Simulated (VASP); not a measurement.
# VASP 6.6.1, PBE single-point calculation, BaMg$_{2}$P$_{2}$ (strained database structure)

INCAR

```
NSW = 0
EDIFF = 1E-7
LASPH = .TRUE.
SIGMA = 0.02
ENCUT = 520
LCHARG = .FALSE.
LREAL = .FALSE.
LWAVE = .FALSE.
ISMEAR = -1
NBANDS = 20
IBRION = -1
GGA = PE
ISIF = 2
NELM = 120
PREC = Accurate
```

KPOINTS

```
KPOINTS created by Atomic Simulation Environment
0
Gamma
12 12 4
0 0 0
```

KPOINTS_OPT

```
special points
8
Reciprocal
0.0000000000 0.0000000000 0.0000000000 1
0.5000000000 0.0000000000 0.0000000000 1
0.3333333333 0.3333333333 0.0000000000 1
0.0000000000 0.0000000000 0.5000000000 1
0.5000000000 0.0000000000 0.5000000000 1
0.3333333333 0.3333333333 0.5000000000 1
0.5000000000 0.0000000000 0.4500000000 1
0.0000000000 0.5000000000 0.0000000000 1
```

POSCAR

```
Ba Mg P
 1.0000000000000000
     4.3870149641039964   -0.0000000000288674    0.0000000000000000
    -2.1935074820269982    3.7992664057109722    0.0000000000000000
     0.0000000000000000    0.0000000000000000    7.6397661139000004
 Ba  Mg  P
   1   2   2
Cartesian
  0.0000000000000000  0.0000000000000000  0.0000000000000000
  2.1935074820603315  1.2664221352177458  2.8851564112488632
  0.0000000000166665  2.5328442704643588  4.7546097026511367
  2.1935074820603315  1.2664221352177458  5.5168778218623116
  0.0000000000166665  2.5328442704643588  2.1228882920376888
```

VASP ran with the recommended PBE PAW datasets (24 valence electrons in the cell).

Command

```
mpirun -np 1 vasp_std
```

OSZICAR

```
N       E                     dE             d eps       ncg     rms          rms(c)
DAV:   1     0.103864563946E+03    0.10386E+03   -0.94872E+03  2760   0.996E+02
DAV:   2    -0.130766302943E+02   -0.11694E+03   -0.11301E+03  3688   0.163E+02
DAV:   3    -0.214798113032E+02   -0.84032E+01   -0.83678E+01  3560   0.449E+01
DAV:   4    -0.216863210030E+02   -0.20651E+00   -0.20630E+00  4224   0.697E+00
DAV:   5    -0.216901164930E+02   -0.37955E-02   -0.37953E-02  3752   0.751E-01    0.624E+00
DAV:   6    -0.204945236938E+02    0.11956E+01   -0.27497E+00  3152   0.546E+00    0.404E+00
DAV:   7    -0.204123704394E+02    0.82153E-01   -0.64713E-01  3384   0.296E+00    0.201E+00
DAV:   8    -0.204155571735E+02   -0.31867E-02   -0.51498E-02  3588   0.111E+00    0.292E-01
DAV:   9    -0.204156096503E+02   -0.52477E-04   -0.65943E-03  3496   0.387E-01    0.152E-01
DAV:  10    -0.204161657758E+02   -0.55613E-03   -0.70166E-04  3492   0.144E-01    0.476E-02
DAV:  11    -0.204163014429E+02   -0.13567E-03   -0.16922E-04  3272   0.782E-02    0.157E-02
DAV:  12    -0.204163087137E+02   -0.72708E-05   -0.13710E-05  3804   0.180E-02    0.772E-03
DAV:  13    -0.204163092555E+02   -0.54179E-06   -0.24068E-06  3380   0.723E-03    0.237E-03
DAV:  14    -0.204163094669E+02   -0.21141E-06   -0.54312E-07  3256   0.367E-03    0.906E-04
DAV:  15    -0.204163094422E+02    0.24663E-07   -0.42623E-08  2652   0.101E-03
   1 F= -.20416309E+02 E0= -.20416309E+02  d E =-.154142E-10
       N       E                     dE             ncg
DAV:   1     0.299963570965E+04   -0.44738E+04      320
DAV:   2     0.210223542504E+04   -0.89740E+03      440
DAV:   3     0.204168440492E+04   -0.60551E+02      408
DAV:   4     0.203995834838E+04   -0.17261E+01      504
DAV:   5     0.203993593571E+04   -0.22413E-01      416
DAV:   6     0.203993568996E+04   -0.24576E-03      496
DAV:   7     0.203993568852E+04   -0.14388E-05      424
DAV:   8     0.203993568850E+04   -0.15870E-07      368
```

From OUTCAR

```
k-points           NKPTS =     69   k-points in BZ     NKDIM =     69   number of bands    NBANDS=     20

   NELECT =      24.0000    total number of electrons

   dimension x,y,z NGX =    36 NGY =   36 NGZ =   60
   dimension x,y,z NGXF=    72 NGYF=   72 NGZF=  120

  energy-cutoff  :      520.00
  volume of cell :      127.34
      direct lattice vectors                 reciprocal lattice vectors
     4.387014964 -0.000000000  0.000000000     0.227945427  0.131604354  0.000000000
    -2.193507482  3.799266406  0.000000000     0.000000000  0.263208707  0.000000000
     0.000000000  0.000000000  7.639766114     0.000000000  0.000000000  0.130894059

 k-points in reciprocal lattice and weights: KPOINTS created by Atomic Simulation Env
   0.00000000  0.00000000  0.00000000       0.002
   0.08333333 -0.00000000  0.00000000       0.010
   0.16666667 -0.00000000  0.00000000       0.010
   0.25000000  0.00000000  0.00000000       0.010
   0.33333333  0.00000000  0.00000000       0.010
   0.41666667  0.00000000  0.00000000       0.010
   0.50000000  0.00000000  0.00000000       0.005
   0.08333333  0.08333333  0.00000000       0.010
   ...

 E-fermi :   3.0573

 k-point     1 :       0.0000    0.0000    0.0000
  band No.  band energies     occupation
      1     -24.4355      2.00000
      2      -9.9096      2.00000
      3      -9.5067      2.00000
      4      -9.5067      2.00000
      5      -6.8668      2.00000
      6      -5.6633      2.00000
      7      -0.5628      2.00000
      8       1.8569      2.00000
      9       1.8569      2.00000
     10       2.6133      2.00000
     11       2.6739      2.00000
     12       2.6739      2.00000
     13       4.4955      0.00000
     14       5.3208      0.00000
     15       5.3425      0.00000
     16       6.1128      0.00000
     17       6.1128      0.00000
     18       6.4484      0.00000
     19       6.4484      0.00000
     20       7.7756      0.00000

 k-point     2 :       0.0833   -0.0000    0.0000
  band No.  band energies     occupation
      1     -24.4330      2.00000
      2      -9.8945      2.00000
      3      -9.5518      2.00000
      4      -9.5145      2.00000
      5      -6.8112      2.00000
      6      -5.6707      2.00000
      7      -0.4895      2.00000
      8       1.6600      2.00000
      9       1.8368      2.00000
     10       2.2746      2.00000
     11       2.5308      2.00000
     12       2.5932      2.00000
     13       4.6654      0.00000
     14       5.3531      0.00000
     15       5.6282      0.00000
     16       6.1868      0.00000
     17       6.1936      0.00000
     18       6.5507      0.00000
     19       6.6923      0.00000
     20       7.6202      0.00000

 k-point     3 :       0.1667   -0.0000    0.0000
  band No.  band energies     occupation
      1     -24.4259      2.00000
      2      -9.8533      2.00000
      3      -9.6686      2.00000
      4      -9.5359      2.00000
      5      -6.6591      2.00000
      6      -5.6920      2.00000
      7      -0.2953      2.00000
      8       1.1641      2.00000
      9       1.6008      2.00000
     10       1.7805      2.00000
     11       2.3137      2.00000
     12       2.3965      2.00000
     13       4.8285      0.00000
     14       5.2246      0.00000
     15       6.2642      0.00000
     16       6.3987      0.00000
     17       6.6228      0.00000
     18       6.8964      0.00000
     19       7.1851      0.00000
     20       7.6943      0.00000

 k-point     4 :       0.2500    0.0000    0.0000
  band No.  band energies     occupation
      1     -24.4162      2.00000
      2      -9.8286      2.00000
      3      -9.7831      2.00000
      4      -9.5648      2.00000
      5      -6.4461      2.00000
      6      -5.7240      2.00000
      7      -0.0786      2.00000
      8       0.4958      2.00000
      9       1.1605      2.00000
     10       1.7020      2.00000
     11       2.0440      2.00000
     12       2.1674      2.00000
     13       4.4913      0.00000
     14       5.5476      0.00000
     15       6.7589      0.00000
     16       6.7841      0.00000
     17       6.9692      0.00000
     18       7.3890      0.00000
     19       7.5796      0.00000
     20       8.3176      0.00000

 k-point     5 :       0.3333    0.0000    0.0000
  band No.  band energies     occupation
      1     -24.4065      2.00000
      2      -9.9590      2.00000
      3      -9.7298      2.00000
      4      -9.5933      2.00000
      5      -6.2175      2.00000
      6      -5.7627      2.00000
      7      -0.2470      2.00000
      8       0.1385      2.00000
      9       1.0497      2.00000
     10       1.6244      2.00000
     11       1.7881      2.00000
     12       1.9682      2.00000
     13       4.1208      0.00000
     14       6.0031      0.00000
     15       6.9200      0.00000
     16       7.0318      0.00000
     17       7.2817      0.00000
     18       7.6721      0.00000
     19       7.8655      0.00000
     20       8.7916      0.00000

 k-point     6 :       0.4167    0.0000    0.0000
  band No.  band energies     occupation
      1     -24.3993      2.00000
      2     -10.0542      2.00000
      3      -9.6843      2.00000
      4      -9.6140      2.00000
      5      -6.0251      2.00000
      6      -5.8058      2.00000
      7      -0.6597      2.00000
      8       0.0706      2.00000
      9       1.1862      2.00000
     10       1.5699      2.00000
     11       1.5908      2.00000
     12       1.8351      2.00000
     13       3.8821      0.00000
     14       6.2667      0.00000
     15       6.6027      0.00000
     16       7.1902      0.00000
     17       7.8927      0.00000
     18       8.1553      0.00000
     19       8.1973      0.00000
     20       8.5417      0.00000

 k-point     7 :       0.5000    0.0000    0.0000
  band No.  band energies     occupation
      1     -24.3967      2.00000
      2     -10.0880      2.00000
      3      -9.6672      2.00000
      4      -9.6215      2.00000
      5      -5.9301      2.00000
      6      -5.8429      2.00000
      7      -0.8152      2.00000
      8       0.0342      2.00000
      9       1.2960      2.00000
     10       1.4945      2.00000
     11       1.5507      2.00000
     12       1.7882      2.00000
     13       3.8010      0.00000
     14       6.2454      0.00000
     15       6.5419      0.00000
     16       7.2924      0.00000
     17       8.3031      0.00000
     18       8.3114      0.00000
     19       8.3473      0.00000
     20       8.7360      0.00000

 k-point     8 :       0.0833    0.0833    0.0000
  band No.  band energies     occupation
      1     -24.4281      2.00000
      2      -9.8663      2.00000
      3      -9.6306      2.00000
      4      -9.5313      2.00000
      5      -6.7074      2.00000
      6      -5.6850      2.00000
      7      -0.3554      2.00000
      8       1.3525      2.00000
      9       1.7239      2.00000
     10       1.8305      2.00000
     11       2.2310      2.00000
     12       2.5833      2.00000
     13       4.8414      0.00000
     14       5.3474      0.00000
     15       5.8325      0.00000
     16       6.3762      0.00000
     17       6.4529      0.00000
     18       6.9234      0.00000
     19       7.1321      0.00000
     20       7.5324      0.00000

 k-point     9 :       0.1667    0.0833    0.0000
  band No.  band energies     occupation
      1     -24.4198      2.00000
      2      -9.8179      2.00000
      3      -9.7558      2.00000
      4      -9.5619      2.00000
      5      -6.5250      2.00000
      6      -5.7111      2.00000
      7      -0.1457      2.00000
      8       0.8343      2.00000
      9       1.2036      2.00000
     10       1.6790      2.00000
     11       1.9505      2.00000
     12       2.4327      2.00000
     13       4.8638      0.00000
     14       5.2965      0.00000
     15       6.2140      0.00000
     16       6.6441      0.00000
     17       7.0428      0.00000
     18       7.4351      0.00000
     19       7.5398      0.00000
     20       8.0416      0.00000

 k-point    10 :       0.2500    0.0833    0.0000
  band No.  band energies     occupation
      1     -24.4100      2.00000
      2      -9.8955      2.00000
      3      -9.7545      2.00000
      4      -9.5972      2.00000
      5      -6.3039      2.00000
      6      -5.7448      2.00000
      7      -0.0671      2.00000
      8       0.2612      2.00000
      9       0.9726      2.00000
     10       1.5413      2.00000
     11       1.7459      2.00000
     12       2.1949      2.00000
     13       4.5230      0.00000
     14       5.6756      0.00000
     15       6.6694      0.00000
     16       6.9516      0.00000
     17       7.3251      0.00000
     18       7.6153      0.00000
     19       8.0896      0.00000
     20       8.4480      0.00000

 ...

  Total       -0.0589705     -0.0589705     -0.1420461      0.0000000      0.0000000     -0.0000000
  in kB       -0.7419877     -0.7419877     -1.7872737      0.0000000      0.0000000     -0.0000000
  external PRESSURE =      -1.0904164 kB  Pullay stress =       0.0000000 kB

 POSITION                                       TOTAL-FORCE (eV/Angst)
 -----------------------------------------------------------------------------------
      0.00000      0.00000      0.00000        -0.000000     -0.000000      0.000000
      2.19351      1.26642      2.88516        -0.000000     -0.000000     -0.017350
      0.00000      2.53284      4.75461         0.000000      0.000000      0.017350
      2.19351      1.26642      5.51688         0.000000     -0.000000      0.047006
      0.00000      2.53284      2.12289         0.000000      0.000000     -0.047006
 -----------------------------------------------------------------------------------
    total drift:                                0.000000      0.000000     -0.000000

  FREE ENERGIE OF THE ION-ELECTRON SYSTEM (eV)
  ---------------------------------------------------
  free  energy   TOTEN  =       -20.4163094422 eV

  energy  without entropy=      -20.4163094422  energy(sigma->0) =      -20.41630944
```

The gap between bands v and c is 1.13 eV and the least direct gap is 1.75 eV. The pressure is -0.1 GPa and the largest force is 0.05 eV/Å.

Band v is the last that the valence electrons fill when counted band by band, and c is the next.

The run took about 2.8 min on one core of a shared host (Intel Xeon Platinum 8488C) and held 0.47 GiB at most.
